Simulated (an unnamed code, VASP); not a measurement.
**Cross-check of SmS between VASP and the unnamed code**

One calculation is typed for both programs; each brings its own data sets and cutoff. How far apart do they land?

Main program and level: unnamed code; plane waves, with VASP 6.6.1 beside it; band structure at LDA, band structure at PBEsol and band structure at r2SCAN.

In doubt: a part-filled 4f shell, where there is one, can sit in one of many states, so energies may not be the lowest and differences between runs may mislead; derivatives with an open 4f shell can jump between states, which bears on forces and vibrations.

### 1. The structure

Symmetry: Fm-3m, No. 225, cubic system. The conventional cell has a = 5.662 Å, b = 5.662 Å, c = 5.662 Å, α = 90.00°, β = 90.00°, γ = 90.00°. Nearest to Sm lie 6 S at 2.83 Å. S has 6 Sm at 2.83 Å nearest. Farther neighbours and most contacts between anions are not listed.

### 2. The unnamed code: band structure, LDA

The unnamed code runs on its default PAW (the set named soft_2) files.

The same path points are solved in both programs, so levels can be compared one by one.

The input, input.yaml:

```yaml
crystal:
  lattice:
    - [0.0, 2.8310008525, 2.8310008525]
    - [2.8310008525, 0.0, 2.8310008525]
    - [2.8310008525, 2.8310008525, 0.0]
  atoms:
    - { symbol: Sm, position: [0.5, 0.5, 0.5], spin: 5.0 }
    - { symbol: S, position: [0.0, 0.0, 0.0] }
hamiltonian:
  xc: lda
  pseudopotentials: { kind: paw }
magnetization:
  spin_polarized: true
kpoints:
  mp_grid: { grid: [4, 4, 4] }
  band_path:
    path:
      - [0.0, 0.0, 0.0]
      - [0.16667, 0.0, 0.16667]
      - [0.33333, 0.0, 0.33333]
      - [0.5, 0.0, 0.5]
      - [0.5, 0.08333, 0.58333]
      - [0.5, 0.18333, 0.68333]
      - [0.5, 0.25, 0.75]
      - [0.45, 0.3, 0.75]
      - [0.40833, 0.34167, 0.75]
      - [0.35, 0.35, 0.7]
      - [0.225, 0.225, 0.45]
      - [0.075, 0.075, 0.15]
      - [0.03333, 0.03333, 0.03333]
      - [0.23333, 0.23333, 0.23333]
      - [0.4, 0.4, 0.4]
      - [0.51667, 0.46667, 0.51667]
      - [0.55833, 0.38333, 0.55833]
      - [0.60833, 0.28333, 0.60833]
      - [0.60833, 0.25, 0.64167]
      - [0.55833, 0.25, 0.69167]
      - [0.51667, 0.25, 0.73333]
      - [0.5, 0.3, 0.7]
      - [0.5, 0.38333, 0.61667]
      - [0.5, 0.48333, 0.51667]
      - [0.475, 0.475, 0.55]
      - [0.425, 0.425, 0.65]
      - [0.38333, 0.38333, 0.73333]
      - [0.59167, 0.18333, 0.59167]
      - [0.55, 0.1, 0.55]
      - [0.5, 0.0, 0.5]
    npoints: 1
scf:
  occupations: { method: gaussian, width: 0.02 }
  n_extra_bands: 11
output:
  forces: true
  stress: true
  eigenvalues: true
```

Run with:

```console
$ dft run input.yaml --threads 2 --pin off --max-ram 4608MiB --backend cpu --events-out ev --progress --plain --runs-dir out
```

Numbers of over 12 decimals in the logs are rounded to 6 here.

Log:

```text
Warning: where this run starts from atoms, the 4f shell of Sm (site 0, from 0) starts with a moment of 5.22 μB, by Hund's first rule and in the place of the 5.00 μB that the deck gives it, the electrons of either spin spread evenly over its orbitals. The first iterations hold it so, then one of them chooses the order of the orbitals in the run's own bands; that SCF has its whole band count from the start. To start from spheres of the given moment, with no order chosen, type scf.initial_density.shell_occupations: []
scf.n_extra_bands = 11 over 11 filled bands (N_el = 22.0): the run solves 22 bands
Engine: dft, aarch64-unknown-linux-gnu
Pseudopotentials: kind: paw
Pseudopotential: Sm, paw, valence charge 16, recommended cutoff 420 eV (normal), Sm.paw
Pseudopotential: S, paw, valence charge 6, recommended cutoff 420 eV (normal), S.paw
Functional definition: SPW92
  exchange = slater_x
  correlation = pw_c
Crystal: 2 atoms, lattice volume = 45.378 Å³
Basis set: ecut = 420 eV, 893 PW (Γ)
Bands: 22, of which v1, the nominal top of the filled ones, is band 11 counted from 1 (10 counted from 0)
Symmetry: 48 space group operations
Space group: Fm-3m (ITA 225), of the structure as read, at distance tolerance 3.6e-5 Å
Magnetic group: BNS 225.116 (UNI 1618), of the structure as read, at distance tolerance 3.6e-5 Å
k-points: 8 of 64
Non-local potential: Sm, projectors of the file, l = 0: 3, l = 1: 2, l = 2: 2, l = 3: 3
Non-local potential: S, projectors of the file, l = 0: 2, l = 1: 2, l = 2: 2
PAW form: soft (Blöchl's): semilocal exchange-correlation on the pseudo side does not see the compensation charge
PAW frozen core: Sm, regenerated for the run's functional, and the local potential with it (the file was generated under x = pbe(κ = 0.804, μ = 0.219515), c = pbe(β = 0.066725))
PAW frozen core: S, regenerated for the run's functional, and the local potential with it (the file was generated under x = pbe(κ = 0.804, μ = 0.219515), c = pbe(β = 0.066725))
PAW one-centre angular grid: Sm, 590 points (default); XC on 64 Gauss nodes
PAW one-centre angular grid: S, 110 points (default); XC on 64 Gauss nodes
Initial density: superposition of atomic densities (chi_scale 0.1, normalization cell, long waves kept (reshape's long-wave potential 0.00 eV rms))
Initial wavefunctions: pseudopotential atomic-orbital guess
Functional: x = slater, c = lda
SCF iter   1: F=—  HF=-8925.980928 eV  |F-HF|=—  |Δ(HF+E_count)|=         —  Δρ=4.51e-2 (↑4.51e-2 ↓1.41e-2)  dr2=1.79e0  dr2_m=1.89e-1  M=5.719 μB ∫|m|=5.787 μB  β_m=0.30  ethr=3.10e-3  ⟨swp⟩=5.8  Hψ=1588  notcnv=0  defer=3
preconditioner: auto → none  [insulator: Δε(μ)=0.144 eV  Ē_g=12.408 eV  σ=0.020 eV  W_gap=0.75  n_scr=14 (ndim 8)  ℏωp=24.7 eV  f_vac=0.000  D(μ)=8.43/eV (n_scr^D=168)  ε∞_Penn≈4.9]
SCF iter   2: F=—  HF=-8923.051284 eV  |F-HF|=—  |Δ(HF+E_count)|=    2.93e0  Δρ=1.24e-2 (↑1.24e-2 ↓8.26e-3)  dr2=9.79e-2  dr2_m=3.06e-2  M=5.719 μB ∫|m|=5.772 μB  β_m=0.33  ethr=3.10e-3  ⟨swp⟩=2.9  Hψ=806  notcnv=0  defer=69
SCF iter   3: F=—  HF=-8922.814839 eV  |F-HF|=—  |Δ(HF+E_count)|=   2.36e-1  Δρ=8.41e-3 (↑8.41e-3 ↓5.47e-3)  dr2=3.36e-2  dr2_m=1.51e-2  M=5.719 μB ∫|m|=5.788 μB  β_m=0.56  ethr=4.45e-4  ⟨swp⟩=3.1  Hψ=660  notcnv=0  defer=69
SCF iter   4: F=—  HF=-8922.588496 eV  |F-HF|=—  |Δ(HF+E_count)|=   2.26e-1  Δρ=5.96e-3 (↑5.96e-3 ↓9.51e-4)  dr2=9.82e-3  dr2_m=4.49e-3  M=5.719 μB ∫|m|=5.831 μB  β_m=0.78  ethr=1.53e-4  ⟨swp⟩=2.9  Hψ=701  notcnv=0  defer=69
SCF iter   5: F=—  HF=-8922.492284 eV  |F-HF|=—  |Δ(HF+E_count)|=         —  Δρ=5.96e-3 (↑5.96e-3 ↓7.91e-4)  dr2=5.89e-3  dr2_m=3.93e-3  M=5.789 μB ∫|m|=5.904 μB  β_m=0.78  ethr=4.46e-5  ⟨swp⟩=3.1  Hψ=777  notcnv=0  defer=68
Mixer restart at iter 5: flushing history
iteration 5: the lowest order of the open f orbitals that was found in this iteration's bands is taken; the next order that was found lies 5 meV over it there
SCF iter   6: F=—  HF=-8922.461886 eV  |F-HF|=—  |Δ(HF+E_count)|=         —  Δρ=1.31e-2 (↑1.31e-2 ↓1.70e-3)  dr2=6.48e-2  dr2_m=1.97e-2  M=5.906 μB ∫|m|=6.028 μB  β_m=0.78  ethr=2.68e-5  ⟨swp⟩=2.9  Hψ=717  notcnv=0  defer=68
Mixer restart at iter 6: flushing history
SCF iter   7: F=—  HF=-8922.491299 eV  |F-HF|=—  |Δ(HF+E_count)|=         —  Δρ=1.72e-2 (↑1.72e-2 ↓3.08e-3)  dr2=1.76e-1  dr2_m=2.25e-2  M=5.880 μB ∫|m|=5.986 μB  β_m=0.78  ethr=2.68e-5  ⟨swp⟩=4.6  Hψ=996  notcnv=0  defer=67
Mixer restart at iter 7: flushing history
SCF iter   8: F=—  HF=-8922.565204 eV  |F-HF|=—  |Δ(HF+E_count)|=   7.39e-2  Δρ=2.43e-2 (↑2.43e-2 ↓4.79e-3)  dr2=3.68e-1  dr2_m=4.42e-2  M=5.906 μB ∫|m|=6.044 μB  β_m=0.38  ethr=2.68e-5  ⟨swp⟩=4.0  Hψ=1061  notcnv=0  defer=69
SCF iter   9: F=—  HF=-8922.467175 eV  |F-HF|=—  |Δ(HF+E_count)|=   9.80e-2  Δρ=7.72e-3 (↑7.72e-3 ↓1.56e-3)  dr2=3.71e-2  dr2_m=4.44e-3  M=5.906 μB ∫|m|=6.029 μB  β_m=0.70  ethr=2.68e-5  ⟨swp⟩=4.1  Hψ=894  notcnv=0  defer=65
SCF iter  10: F=—  HF=-8922.454822 eV  |F-HF|=—  |Δ(HF+E_count)|=   1.24e-2  Δρ=5.13e-4 (↑5.13e-4 ↓5.76e-5)  dr2=9.63e-5  dr2_m=2.78e-5  M=5.906 μB ∫|m|=6.024 μB  β_m=0.85  ethr=2.68e-5  ⟨swp⟩=2.9  Hψ=794  notcnv=0  defer=65
SCF iter  11: F=—  HF=-8922.454931 eV  |F-HF|=—  |Δ(HF+E_count)|=   1.09e-4  Δρ=2.49e-4 (↑2.49e-4 ↓9.07e-5)  dr2=2.29e-5  dr2_m=9.18e-6  M=5.906 μB ∫|m|=6.025 μB  β_m=0.85  ethr=4.38e-7  ⟨swp⟩=2.1  Hψ=586  notcnv=0  defer=65
SCF iter  12: F=—  HF=-8922.454941 eV  |F-HF|=—  |Δ(HF+E_count)|=   9.94e-6  Δρ=9.86e-5 (↑9.86e-5 ↓3.26e-5)  dr2=3.86e-6  dr2_m=1.36e-6  M=5.906 μB ∫|m|=6.025 μB  β_m=0.92  ethr=1.04e-7  ⟨swp⟩=2.1  Hψ=521  notcnv=0  defer=65
SCF iter  13: F=—  HF=-8922.454943 eV  |F-HF|=—  |Δ(HF+E_count)|=   2.44e-6  Δρ=1.90e-5 (↑1.90e-5 ↓1.36e-5)  dr2=3.53e-7  dr2_m=3.74e-8  M=5.906 μB ∫|m|=6.025 μB  β_m=0.78  ethr=1.75e-8  ⟨swp⟩=2.0  Hψ=510  notcnv=0  defer=65
SCF iter  14: F=—  HF=-8922.454943 eV  |F-HF|=—  |Δ(HF+E_count)|=   6.84e-8  Δρ=5.97e-6 (↑5.97e-6 ↓2.50e-6)  dr2=1.30e-8  dr2_m=5.80e-9  M=5.906 μB ∫|m|=6.025 μB  β_m=0.87  ethr=1.61e-9  ⟨swp⟩=2.4  Hψ=497  notcnv=0  defer=65
SCF iter  15: F=-8922.454943 eV  HF=-8922.454943 eV  |F-HF|=2.18e-8  |Δ(HF+E_count)|=   3.42e-8  Δρ=7.25e-6 (↑7.25e-6 ↓2.51e-7)  dr2=2.16e-8  dr2_m=5.51e-9  M=5.906 μB ∫|m|=6.025 μB  ethr=5.93e-11  ⟨swp⟩=8.1  Hψ=1751  notcnv=0
SCF 1 converged in 15 iterations: F = -8922.454943 eV  dr2 = 2.16e-8
  greatest PAW one-centre occupation: 0.990 electrons in one spin orbital (limit 2), on the Sm atom at site 0 (counted from 0), in its partial waves of l = 0
NSCF: frozen V_eff on 30 k-points
SCF converged after 15 iterations
Magnetization: 5.9062 μB (13.9531 up, 8.0469 down)
Absolute magnetization: 6.0247 μB (∫|ρ↑−ρ↓|, with the PAW one-centre terms)
Spin contamination: 0.0147 ħ² per cell (⟨S²⟩ above its minimum at these occupations)
Per-site moments (μB) at R_I (Å): [(5.579158, 1.167788), (-0.046759, 1.167788)]
Free energy (F): -8922.454943 eV
Harris-Foulkes:  -8922.454943 eV  (|F-HF|=2.18e-8)
Internal energy: -8922.452444 eV  (E = F + TS)
E sigma→0 (E₀):  -8922.453694 eV
Entropy (-TS):   -0.002499 eV (-1.249 meV/atom)
Fermi energy:    11.970500 eV
--- Per-component energies (eV) ---
  E_band       = 24.379573
  E_kinetic    = 447.348491
  E_local      = -1578.000777  (includes V_loc(G=0)·N_el)
  E_nonlocal   = 434.038102
  E_hartree    = 614.804902
  E_xc         = -273.952929
  E_vxc        = -283.653928  (∫ρ·V_xc dr)
  E_paw        = -6599.380163  (= ΣΔE_a)
  E_vpaw       = -224.969151  (= ΣTr[D̂ρ^β])
  E_aug_tail   = 0.000001  (compensation charges beyond the density's cutoff)
  E_ewald      = -1968.453375
  E_core_change = 1.143303  (= ΣΔE_core)
  E_smearing   = -0.002499  (= −TS)
  E_closure    = -0.000000  (closes the sum)
  Σ components = -8922.454943   (vs F -8922.454943, Δ=0.00e0)
--- Forces (eV/Å), atoms counted from 1 ---
  atom   1  Sm     0.00000000    -0.00000000    -0.00000000
  atom   2  S      0.00000000     0.00000000     0.00000000
  max |Σ_I F_I| component: 8.08e-29 eV/Å
--- Stress (GPa, compression-positive) ---
       -1.105244      -0.000000      -0.000000
       -0.000000      -1.105244       0.000000
       -0.000000       0.000000      -1.105244
  P = ⅓ Tr σ = -1.1052 GPa (-11.052 kbar)
--- Band table (eV; the first three rows and the last of 16) ---
  k-point 0 ↑: bands = [... 7 lower, 9.1673, 11.6319, 11.9783, 11.9783, 11.9783, 12.4221, 12.4221, 12.4221, ... 7 higher]
  k-point 1 ↑: bands = [... 7 lower, 8.3486, 11.5640, 11.8226, 11.8226, 11.9258, 11.9479, 11.9479, 11.9818, ... 7 higher]
  k-point 2 ↑: bands = [... 7 lower, 7.7486, 11.6298, 11.7559, 11.7559, 11.8582, 11.8582, 11.8851, 11.9853, ... 7 higher]
  k-point 7 ↓: bands = [... 7 lower, 8.5633, 13.8683, 13.8683, 15.4059, 15.4059, 15.4968, 15.5006, 15.6579, ... 7 higher]
```

It took 4.9 s on 2 threads of Arm Neoverse N1, shared host; peak memory 0.28 GiB.

Reading the cycles: dr2 is the Hartree energy of the density residual (eV), the measure of convergence; HF is the Harris–Foulkes estimate of the energy, which meets the free energy F at convergence.

[end of part 1 of 3]

[Lines on the potential files, build, host, timing and source positions are cut from VASP's logs without a mark.]

[Logs are printed without paths, hosts, clocks, repeated set-up lines and the standing remarks that a program may print on its own settings, such as how far it seeks lower states.]

[Hosts, paths, dates, database ids (printed as entryN), source tags and the programs' standing remarks are cut or masked in the printed files.]
